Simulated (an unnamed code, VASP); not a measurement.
# InSe in two plane-wave programs

Aim: how closely do two programs agree when they are given the same cell, functional and k mesh? The structure shown is the end of the unnamed-code relaxation below.

Program: the unnamed code. Level of theory: plane waves, with VASP 6.6.1 beside it; PBE with D3(BJ). Results are calculated unless marked as measured.

### Step 1. The structure

The structure is trigonal, space group R3m (No. 160). Conventional cell: a = 4.006 Å, b = 4.006 Å, c = 24.450 Å, α = 90.00°, β = 90.00°, γ = 120.00°. In has 3 Se at 2.65 Å and 1 In at 2.78 Å nearest. Nearest to Se lie 3 In at 2.65 Å. Se has 3 In at 2.65 Å nearest. Farther neighbours and most contacts between anions are not listed.

Structure file:

```cif
data_structure
_symmetry_space_group_name_H-M 'R3m:H'
_symmetry_Int_Tables_number 160
_cell_length_a 4.0062
_cell_length_b 4.0062
_cell_length_c 24.4499
_cell_angle_alpha 90.000
_cell_angle_beta 90.000
_cell_angle_gamma 120.000
_cell_volume 339.84
loop_
_atom_site_label
_atom_site_type_symbol
_atom_site_symmetry_multiplicity
_atom_site_Wyckoff_symbol
_atom_site_fract_x
_atom_site_fract_y
_atom_site_fract_z
_atom_site_occupancy
In1 In 3 a 0.00000 0.00000 0.00063 1
In2 In 3 a 0.66667 0.33333 0.22045 1
Se1 Se 3 a 0.33333 0.66667 0.05345 1
Se2 Se 3 a 0.00000 0.00000 0.16777 1
```

### Step 2. The unnamed code: relaxation, PBE with D3(BJ)

The unnamed code runs on its PAW soft_1 files.

This run makes the geometry at which the two programs are then compared.

input.yaml reads:

```yaml
crystal:
  lattice:
    - [2.018405804, 1.1653271343, 8.3011384018]
    - [-2.018405804, 1.1653271343, 8.3011384018]
    - [0.0, -2.3306542686, 8.3011384018]
  atoms:
    - { symbol: In, position: [-3.43786e-05, -3.43786e-05, -3.43786e-05] }
    - { symbol: In, position: [0.8878102268, 0.8878102268, 0.8878102268] }
    - { symbol: Se, position: [0.3848648817, 0.3848648817, 0.3848648817] }
    - { symbol: Se, position: [0.1696592701, 0.1696592701, 0.1696592701] }
kpoints:
  mp_grid: { grid: [8, 8, 8] }
scf:
  occupations: { method: fermi_dirac, width: 0.02 }
hamiltonian:
  xc: pbe
  pseudopotentials: { kind: paw, paw: { folder: soft_1 } }
  dispersion: d3bj
basis:
  ecutwfc: 600
output:
  forces: true
  stress: true
  write_density: true
  write_potential: true
  elf: true
  volumetric_format: npy
relax:
  f_tol: 0.005
  max_steps: 70
  cell: { stress_tol: 0.02, p_target: 1 }
```

Command:

```console
dft run input.yaml --threads 4 --pin off --max-ram 10240MiB --backend cpu --events-out ev --progress --plain --runs-dir out
```

Numbers of over 12 decimals in the logs are rounded to 6 here.

What it wrote:

```text
basis.fft_grid_basis auto: the FFT boxes are laid along the combinations [[1, -1, 0], [0, 1, 0], [0, -1, 1]] of the cell's own vectors, 4.037, 8.622 and 4.037 Å long. The dense box has 36×72×36 points. Along the cell's own vectors, as sized, it would have 72×72×72, 4.00 times as many. Of the 6 symmetry operations that the crystal satisfies within crystal.symmetry.tolerance (time reversal apart; of a slab, those that  [...]
Engine: dft, aarch64-unknown-linux-gnu
Pseudopotentials: kind: paw
Pseudopotential: In, paw, valence charge 13, recommended cutoff 420 eV (normal), soft_1/In.paw
Pseudopotential: Se, paw, valence charge 16, recommended cutoff 420 eV (normal), soft_1/Se.paw
Functional definition: PBE
  parameter kappa = 0.804
  parameter beta = 0.066725
  exchange = pbe_x(kappa = kappa, mu = beta*pi^2/3)
  correlation = pbe_c(beta = beta)
Crystal: 4 atoms, lattice volume = 117.151 Å³
Basis set: ecut = 600 eV, 3879 PW (Γ), FFT grids on a1−a2, a2, −a2+a3, exchange–correlation on 72×144×72 points (8 copies of the dense FFT grid, shifted against one another)
Bands: 35, of which v1, the nominal top of the filled ones, is band 29 counted from 1 (28 counted from 0)
Symmetry: 6 space group operations
Space group: R3m (ITA 160), of the structure as read, at distance tolerance 4.9e-5 Å
k-points: 65 of 512 (time reversal used)
Non-local potential: In, projectors of the file, l = 0: 2, l = 1: 2, l = 2: 2, l = 3: 1
Non-local potential: Se, projectors of the file, l = 0: 2, l = 1: 2, l = 2: 3, l = 3: 1
PAW form: soft (Blöchl's): semilocal exchange-correlation on the pseudo side does not see the compensation charge
PAW one-centre angular grid: In, 590 points (default); XC on 64 Gauss nodes
PAW one-centre angular grid: Se, 590 points (default); XC on 64 Gauss nodes
Initial density: superposition of atomic densities (chi_scale 0.1, normalization cell, long waves kept (reshape's long-wave potential 0.66 eV rms))
Initial wavefunctions: pseudopotential atomic-orbital guess
Functional: x = pbe(κ = 0.804, μ = 0.219515), c = pbe(β = 0.066725)
SCF iter   1: F=—  HF=-22139.807559 eV  |F-HF|=—  |Δ(HF+E_count)|=         —  Δρ=4.95e-2  dr2=1.45e1  ethr=3.10e-3  ⟨swp⟩=7.1  Hψ=10269  notcnv=0
preconditioner: auto → Resta (q_TF=auto, 2.427 Å⁻¹)  ε∞=3.1  [insulator: Δε(μ)=0.090 eV  Ē_g=14.537 eV  σ=0.020 eV  W_gap=0.81  n_scr=30 (ndim 8)  ℏωp=21.1 eV  f_vac=0.024  D(μ)=0.03/eV (n_scr^D=0)  ε∞_Penn≈3.1]
SCF iter   2: F=—  HF=-22137.404718 eV  |F-HF|=—  |Δ(HF+E_count)|=    2.40e0  Δρ=1.97e-2  dr2=5.09e-1  ethr=3.10e-3  ⟨swp⟩=4.8  Hψ=5011  notcnv=0  defer=69
SCF iter   3: F=—  HF=-22137.269885 eV  |F-HF|=—  |Δ(HF+E_count)|=   1.35e-1  Δρ=1.13e-2  dr2=1.21e-1  ethr=8.78e-4  ⟨swp⟩=3.5  Hψ=4927  notcnv=0  defer=70
SCF iter   4: F=—  HF=-22137.242336 eV  |F-HF|=—  |Δ(HF+E_count)|=   2.75e-2  Δρ=1.54e-3  dr2=6.11e-3  ethr=2.08e-4  ⟨swp⟩=3.0  Hψ=4413  notcnv=0  defer=70
SCF iter   5: F=—  HF=-22137.241146 eV  |F-HF|=—  |Δ(HF+E_count)|=   1.19e-3  Δρ=8.16e-4  dr2=1.02e-3  ethr=1.05e-5  ⟨swp⟩=2.0  Hψ=4410  notcnv=0  defer=70
SCF iter   6: F=—  HF=-22137.242047 eV  |F-HF|=—  |Δ(HF+E_count)|=   9.01e-4  Δρ=1.96e-4  dr2=1.80e-4  ethr=1.76e-6  ⟨swp⟩=2.0  Hψ=3052  notcnv=0  defer=70
SCF iter   7: F=—  HF=-22137.242091 eV  |F-HF|=—  |Δ(HF+E_count)|=   4.41e-5  Δρ=4.88e-5  dr2=6.68e-6  ethr=3.11e-7  ⟨swp⟩=2.0  Hψ=2663  notcnv=0  defer=70
SCF iter   8: F=—  HF=-22137.242092 eV  |F-HF|=—  |Δ(HF+E_count)|=   9.06e-7  Δρ=1.81e-5  dr2=5.56e-7  ethr=1.15e-8  ⟨swp⟩=2.0  Hψ=3489  notcnv=0  defer=70
SCF iter   9: F=—  HF=-22137.242092 eV  |F-HF|=—  |Δ(HF+E_count)|=   4.13e-7  Δρ=6.17e-6  dr2=1.27e-7  ethr=1.72e-10  ⟨swp⟩=9.0  Hψ=17596  notcnv=0
SCF iter  10: F=-22137.242092 eV  HF=-22137.242092 eV  |F-HF|=3.23e-9  |Δ(HF+E_count)|=   2.57e-8  Δρ=2.29e-6  dr2=9.42e-9  ethr=1.72e-10  ⟨swp⟩=8.8  Hψ=15257  notcnv=0
SCF 1 converged in 10 iterations: F = -22137.242092 eV  dr2 = 9.42e-9
  greatest PAW one-centre occupation: 1.000 electrons in one spin orbital (limit 2), on the Se atom at site 3 (counted from 0), in its partial waves of l = 2
[...]
SCF iter   3: F=—  HF=-22137.227428 eV  |F-HF|=—  |Δ(HF+E_count)|=   1.94e-5  Δρ=2.32e-4  dr2=5.76e-5  ethr=4.34e-7  ⟨swp⟩=2.0  Hψ=3543  notcnv=0
SCF iter   4: F=—  HF=-22137.227428 eV  |F-HF|=—  |Δ(HF+E_count)|=   2.03e-7  Δρ=4.67e-5  dr2=4.16e-6  ethr=9.93e-8  ⟨swp⟩=3.0  Hψ=4100  notcnv=0
SCF iter   5: F=—  HF=-22137.227427 eV  |F-HF|=—  |Δ(HF+E_count)|=   4.11e-7  Δρ=1.71e-5  dr2=3.64e-7  ethr=7.17e-9  ⟨swp⟩=2.0  Hψ=4160  notcnv=0
SCF iter   6: F=-22137.227428 eV  HF=-22137.227427 eV  |F-HF|=5.59e-8  |Δ(HF+E_count)|=   2.23e-7  Δρ=6.62e-6  dr2=5.65e-8  ethr=2.01e-10  ⟨swp⟩=8.3  Hψ=15751  notcnv=0
SCF 6 converged in 6 iterations: F = -22137.227428 eV  dr2 = 5.65e-8
relax step   6: F+E_penalty+E_count = -22137.22742753 eV  Δ(F+E_penalty+E_count) = +1.597e-3 eV  max|allowed force component| = 6.118e-2 eV/Å  Δτ_max = 0.0171 Å  P = +0.995 GPa  Ω = 113.026 Å³  energy of the carried Pulay correction = +5.067e-5 eV  (6 SCF iters, dr2 threshold 1.16e-7 eV, rejected (line search))
[...]
relax step   7: F+E_penalty+E_count = -22137.23053338 eV  Δ(F+E_penalty+E_count) = -1.509e-3 eV  max|allowed force component| = 1.201e-3 eV/Å  Δτ_max = 0.0076 Å  P = +1.001 GPa  Ω = 113.281 Å³  energy of the carried Pulay correction = +4.693e-5 eV  (10 SCF iters, accepted)
[...]
relax step   8: F+E_penalty+E_count = -22137.23048890 eV  Δ(F+E_penalty+E_count) = +4.448e-5 eV  max|allowed force component| = 1.200e-3 eV/Å  Δτ_max = 0.0000 Å  P = +1.001 GPa  Ω = 113.281 Å³  stress off target by 1.95e-2 GPa  SCF on the basis re-selected at this cell (its energy is not comparable with the rows above)  (5 SCF iters)
basis re-selected at this cell: Δ(F+E_penalty+E_count) = +4.448e-5 eV, ΔP = -0.000 GPa vs the last step (what re-selecting the basis moved, of the pressure what is left beyond the Pulay correction that the steps carried, after the strain that the cell walked since its last selection, with what the two solves' SCF thresholds leave and, on support functions, any second-order correction that the steps lacked; it is no m [...]
SCF converged after 5 iterations
Free energy (F): -22137.230489 eV
Harris-Foulkes:  -22137.230489 eV  (|F-HF|=7.28e-12)
Internal energy: -22137.230488 eV  (E = F + TS)
E sigma→0 (E₀):  -22137.230489 eV
Entropy (-TS):   -0.000000 eV (-0.000 meV/atom)
Fermi energy:    7.794056 eV
--- Per-component energies (eV) ---
  E_band       = -897.875657
  E_kinetic    = 658.974353
  E_local      = -8083.644868  (includes V_loc(G=0)·N_el)
  E_nonlocal   = -54.425819
  E_hartree    = 3936.198824
  E_xc         = -456.121574
  E_vxc        = -359.531766  (∫ρ·V_xc dr)
  E_paw        = -12679.314424  (= ΣΔE_a)
  E_vpaw       = -931.645050  (= ΣTr[D̂ρ^β])
  E_aug_tail   = -0.000136  (compensation charges beyond the density's cutoff)
  E_ewald      = -5457.650991
  E_disp       = -1.245853  (pairwise vdW)
  E_smearing   = -0.000000  (= −TS)
  E_closure    = -0.000000  (closes the sum)
  Σ components = -22137.230489   (vs F -22137.230489, Δ=0.00e0)
--- Forces (eV/Å), atoms counted from 1 ---
  atom   1  In     0.00000000    -0.00000000    -0.00099990
  atom   2  In    -0.00000000    -0.00000000     0.00119997
  atom   3  Se    -0.00000000    -0.00000000    -0.00054193
  atom   4  Se     0.00000000     0.00000000     0.00034188
  max |Σ_I F_I| component: 1.24e-8 eV/Å
--- Stress (GPa, compression-positive) ---
        0.991454      -0.000000       0.000000
       -0.000000       0.991454      -0.000000
        0.000000      -0.000000       1.019483
  P = ⅓ Tr σ = 1.0008 GPa (10.008 kbar)
--- Band table (eV; the first three rows and the last of 65) ---
  k-point 0: bands = [... 25 lower, 6.1832, 6.1832, 6.3914, 6.3914, 9.4864, 9.7041, 11.9011, 11.9011, ... 2 higher]
  k-point 1: bands = [... 25 lower, 5.9342, 5.9811, 6.2385, 6.4366, 9.6934, 10.3577, 11.2108, 12.0346, ... 2 higher]
  k-point 2: bands = [... 25 lower, 5.5836, 5.6766, 5.8756, 6.5277, 9.5324, 9.7373, 11.5703, 11.8241, ... 2 higher]
  k-point 64: bands = [... 25 lower, 6.1142, 6.4716, 6.4716, 7.6303, 7.9575, 9.8023, 11.7778, 11.7778, ... 2 higher]
--- Relaxed structure (7 steps of the walk, 4 accepted, 1 SCFs on fresh bases) ---
  F+E_penalty+E_count = -22137.23048890 eV   max|allowed force component| = 1.200e-3 eV/Å   (the final SCF, on the basis selected at the relaxed cell)
  cell:  # Å, volume = 113.2812 Å³
    - [2.003116, 1.156499, 8.149954]
    - [-2.003116, 1.156499, 8.149954]
    - [1.3067733034853296e-18, -2.312999, 8.149954]
  atoms:
    - { symbol: In, position: [0.000628378, 0.000628378, 0.000628378] }
    - { symbol: In, position: [0.887120, 0.887120, 0.887120] }
    - { symbol: Se, position: [0.386784, 0.386784, 0.386784] }
    - { symbol: Se, position: [0.167768, 0.167768, 0.167768] }
```

Together with a second run for the bands (not shown), it took 98 s on 4 threads of Arm Neoverse V2, shared host.

The column dr2 measures how far the density is from self-consistency, as an energy; F and HF (Harris–Foulkes) agree once it is small.

### Step 3. VASP: single point, PBE with D3(BJ)

The same cell, functional, mesh and smearing now go to VASP, with its own data sets.

Lines of VASP's logs that name or quote its potential files are left out.

INCAR reads:

```
SYSTEM = InSe
PREC = Accurate
ENCUT = 500
EDIFF = 1E-06
NELM = 120
ISMEAR = -1
SIGMA = 0.02
LREAL = .FALSE.
ALGO = Normal
GGA = PE
IVDW = 12
NBANDS = 25
LORBIT = 11
LWAVE = .FALSE.
LCHARG = .FALSE.
ISIF = 2
LASPH = .TRUE.
GGA_COMPAT = .FALSE.
EFERMI = MIDGAP
KPAR = 2
```

POSCAR reads:

```
InSe
1.0
    2.0031156481      1.1564993586      8.1499538730
   -2.0031156481      1.1564993586      8.1499538730
    0.0000000000     -2.3129987173      8.1499538730
In Se
2 2
Direct
    0.0006283782      0.0006283782      0.0006283782
    0.8871195616      0.8871195616      0.8871195616
    0.3867838048      0.3867838048      0.3867838048
    0.1677682554      0.1677682554      0.1677682554
```

KPOINTS reads:

```
Automatic mesh
0
Gamma
8 8 8
0 0 0
```

The projector-augmented-wave data sets are In_d and Se (PBE family, release 64).

Command:

```console
mpirun -np 2 vasp_std
```

What it wrote:

```text
[banner, memory and clock lines left out]
running    2 mpi-ranks, on    1 nodes
 distrk:  each k-point on    1 cores,    2 groups
 distr:  one band on    1 cores,    1 groups

 POSCAR found type information on POSCAR InSe
 POSCAR found :  2 types and       4 ions
 LDA part: xc-table for (Slater+PW92), standard interpolation
 POSCAR, INCAR and KPOINTS ok, starting setup
 FFT: planning ... GRIDC
 FFT: planning ... GRID_SOFT
 FFT: planning ... GRID
 WAVECAR not read
 entering main loop
       N       E                     dE             d eps       ncg     rms          rms(c)
DAV:   1     0.330135078961E+03    0.33014E+03   -0.17202E+04  3250   0.164E+03
DAV:   2     0.229399022980E+02   -0.30720E+03   -0.30069E+03  3327   0.399E+02
DAV:   3    -0.130232219927E+02   -0.35963E+02   -0.35171E+02  4215   0.148E+02
DAV:   4    -0.144769196439E+02   -0.14537E+01   -0.14507E+01  3710   0.318E+01
DAV:   5    -0.145403372689E+02   -0.63418E-01   -0.63410E-01  5231   0.621E+00    0.661E+00
DAV:   6    -0.141090425582E+02    0.43129E+00   -0.10021E+00  4411   0.160E+01    0.411E+00
DAV:   7    -0.140955900377E+02    0.13453E-01   -0.37236E-01  4421   0.421E+00    0.126E+00
DAV:   8    -0.140948437909E+02    0.74625E-03   -0.29480E-02  4882   0.194E+00    0.582E-01
DAV:   9    -0.140960099949E+02   -0.11662E-02   -0.59453E-03  4014   0.591E-01    0.163E-01
DAV:  10    -0.140960299014E+02   -0.19906E-04   -0.34424E-04  4481   0.148E-01    0.790E-02
DAV:  11    -0.140961511416E+02   -0.12124E-03   -0.20360E-04  3904   0.114E-01    0.258E-02
DAV:  12    -0.140961464782E+02    0.46634E-05   -0.18119E-05  5139   0.477E-02    0.145E-02
DAV:  13    -0.140961499091E+02   -0.34309E-05   -0.61861E-06  3047   0.155E-02    0.830E-03
DAV:  14    -0.140961510304E+02   -0.11213E-05   -0.33452E-06  2911   0.202E-02    0.227E-03
DAV:  15    -0.140961510646E+02   -0.34213E-07   -0.21695E-07  1903   0.600E-03
   1 F= -.15341654E+02 E0= -.15341653E+02  d E =-.539955E-06
```

Parts of OUTCAR (step 3):

```text
ion  position               nearest neighbor table
   1  0.001  0.001  0.001-   3 2.65   3 2.65   3 2.65   2 2.78
   2  0.887  0.887  0.887-   4 2.65   4 2.65   4 2.65   1 2.78
   3  0.387  0.387  0.387-   1 2.65   1 2.65   1 2.65
   4  0.168  0.168  0.168-   2 2.65   2 2.65   2 2.65

  LATTYP: Found a trigonal (rhomboedric) cell.
 ALAT       =     8.4718186476
 COS(alpha) =     0.8881879160

 Subroutine GETGRP returns: Found  6 space group operations
 (whereof  6 operations were pure point group operations)

The static configuration has the point symmetry C_3v.

 Found     65 irreducible k-points:

   k-points           NKPTS =     65   k-points in BZ     NKDIM =     65   number of bands    NBANDS=     25

   dimension x,y,z NGX =    64 NGY =   64 NGZ =   64
   dimension x,y,z NGXF=   128 NGYF=  128 NGZF=  128

   ENCUT  =  500.0 eV  36.75 Ry    6.06 a.u.  15.45 15.45 15.45*2*pi/ulx,y,z

   NELECT =      38.0000    total number of electrons

 k-points in reciprocal lattice and weights: Automatic mesh
   0.00000000  0.00000000  0.00000000       0.002
   0.12500000  0.00000000  0.00000000       0.012
   0.25000000  0.00000000  0.00000000       0.012
   0.37500000  0.00000000  0.00000000       0.012
   0.50000000  0.00000000  0.00000000       0.006
   0.12500000  0.12500000  0.00000000       0.012
   0.25000000  0.12500000  0.00000000       0.023
   0.37500000  0.12500000  0.00000000       0.023
   0.50000000  0.12500000  0.00000000       0.023
[...]
-0.37500000  0.50000000  0.37500000       0.012
   0.50000000  0.50000000  0.50000000       0.002

 average (electrostatic) potential at core
       1 -96.8683       2 -96.8681       3 -53.7800       4 -53.7847

 E-fermi :   4.6540

 k-point     1 :       0.0000    0.0000    0.0000
  band No.  band energies     occupation
    ...
     15       2.7621      2.00000
     16       3.0421      2.00000
     17       3.0421      2.00000
     18       3.2498      2.00000
     19       3.2498      2.00000
     20       6.3375      0.00000
     21       6.5573      0.00000
     22       8.7578      0.00000
     23       8.7578      0.00000
     24       9.4576      0.00000
    ...

 k-point     2 :       0.1250    0.0000    0.0000
  band No.  band energies     occupation
    ...
     15       2.0662      2.00000
     16       2.7938      2.00000
     17       2.8398      2.00000
     18       3.0967      2.00000
     19       3.2985      2.00000
     20       6.5477      0.00000
     21       7.2119      0.00000
     22       8.0691      0.00000
     23       8.8928      0.00000
     24       9.1984      0.00000
    ...

 k-point     3 :       0.2500    0.0000    0.0000
  band No.  band energies     occupation
    ...
     15       0.8516      2.00000
     16       2.4419      2.00000
     17       2.5379      2.00000
     18       2.7332      2.00000
     19       3.3913      2.00000
     20       6.3901      0.00000
     21       6.5948      0.00000
     22       8.4243      0.00000
     23       8.6800      0.00000
     24       9.1015      0.00000
    ...

 Edisp (eV)   -1.24550

  Total       0.74034     0.74034     0.75605     0.00000    -0.00000     0.00000
  in kB      10.47085    10.47085    10.69309     0.00000    -0.00000     0.00000
  external pressure =       10.54 kB  Pullay stress =        0.00 kB

  energy-cutoff  :      500.00
  volume of cell :      113.28
      direct lattice vectors                 reciprocal lattice vectors
     2.003115648  1.156499359  8.149953873     0.249611150  0.144113065  0.040900027
    -2.003115648  1.156499359  8.149953873    -0.249611150  0.144113065  0.040900027
     0.000000000 -2.312998717  8.149953873     0.000000000 -0.288226129  0.040900027

 POSITION                                       TOTAL-FORCE (eV/Angst)
 -----------------------------------------------------------------------------------
      0.00000     -0.00000      0.01536         0.000000      0.000000     -0.016219
      0.00000     -0.00000     21.68995         0.000000     -0.000000      0.016542
      0.00000     -0.00000      9.45681         0.000000     -0.000000      0.015538
      0.00000     -0.00000      4.10191         0.000000      0.000000     -0.015861
 -----------------------------------------------------------------------------------
    total drift:                               -0.000000     -0.000000     -0.000417

  FREE ENERGIE OF THE ION-ELECTRON SYSTEM (eV)
  ---------------------------------------------------
  free  energy   TOTEN  =       -15.3416537029 eV

  energy  without entropy=      -15.3416531629  energy(sigma->0) =      -15.34165343

 total charge
# of ion       s       p       d       tot
------------------------------------------
    1        0.861   0.669   9.884  11.414
    2        0.861   0.672   9.884  11.416
    3        1.476   2.335   0.024   3.835
    4        1.475   2.336   0.025   3.836
--------------------------------------------------
tot          4.673   6.011  19.816  30.500

[... 3 further parts left out ...]
```

The run ends at a pressure of 1.05 GPa, with forces up to 0.017 eV/Å.

### Step 4. Differences

Known differences besides the potentials themselves: the data sets hold 58 valence electrons in the unnamed code (on its PAW soft_1 files) and 38 in VASP; the cutoff is 600 eV in the unnamed code and 500 eV in VASP; the unnamed code's pressure holds a Pulay correction, VASP's none. Total energies have different zeros and are not compared.

Both answers:

| quantity | unnamed code | VASP | difference |
| --- | --- | --- | --- |
| pressure (GPa) | 1.00 | 1.05 | -0.05 |
| gap on the k mesh (eV) | 0.327 | 0.314 | +0.013 |

The largest component of a force difference here is 16 meV/Å. A gap on the mesh is an upper bound, since the band edges may lie between its points.

### Step 5. Outcome

- difference in gap on the k mesh (single point, PBE with D3(BJ)): 0.013 eV
- r.m.s. force difference (single point, PBE with D3(BJ)): 9.1 meV/Å

In words: The r.m.s. force difference is 9.1 meV/Å (single point, PBE with D3(BJ)), within the 12 meV/Å picked in this series as the mark of a large difference. The data sets hold unlike numbers of valence electrons (58 in the unnamed code and 38 in VASP), so part of the differences may come from the potentials. How closely two codes agree says nothing of how well the functional describes the real material.

[Lines on the potential files, build, host, timing and source positions are cut from VASP's logs without a mark.]

[Logs are printed without paths, hosts, clocks, repeated set-up lines and the standing remarks that a program may print on its own settings, such as how far it seeks lower states.]

[Hosts, paths, dates, database ids (printed as entryN), source tags and the programs' standing remarks are cut or masked in the printed files.]

[VASP runs that did not converge can be left out without a line of their own.]
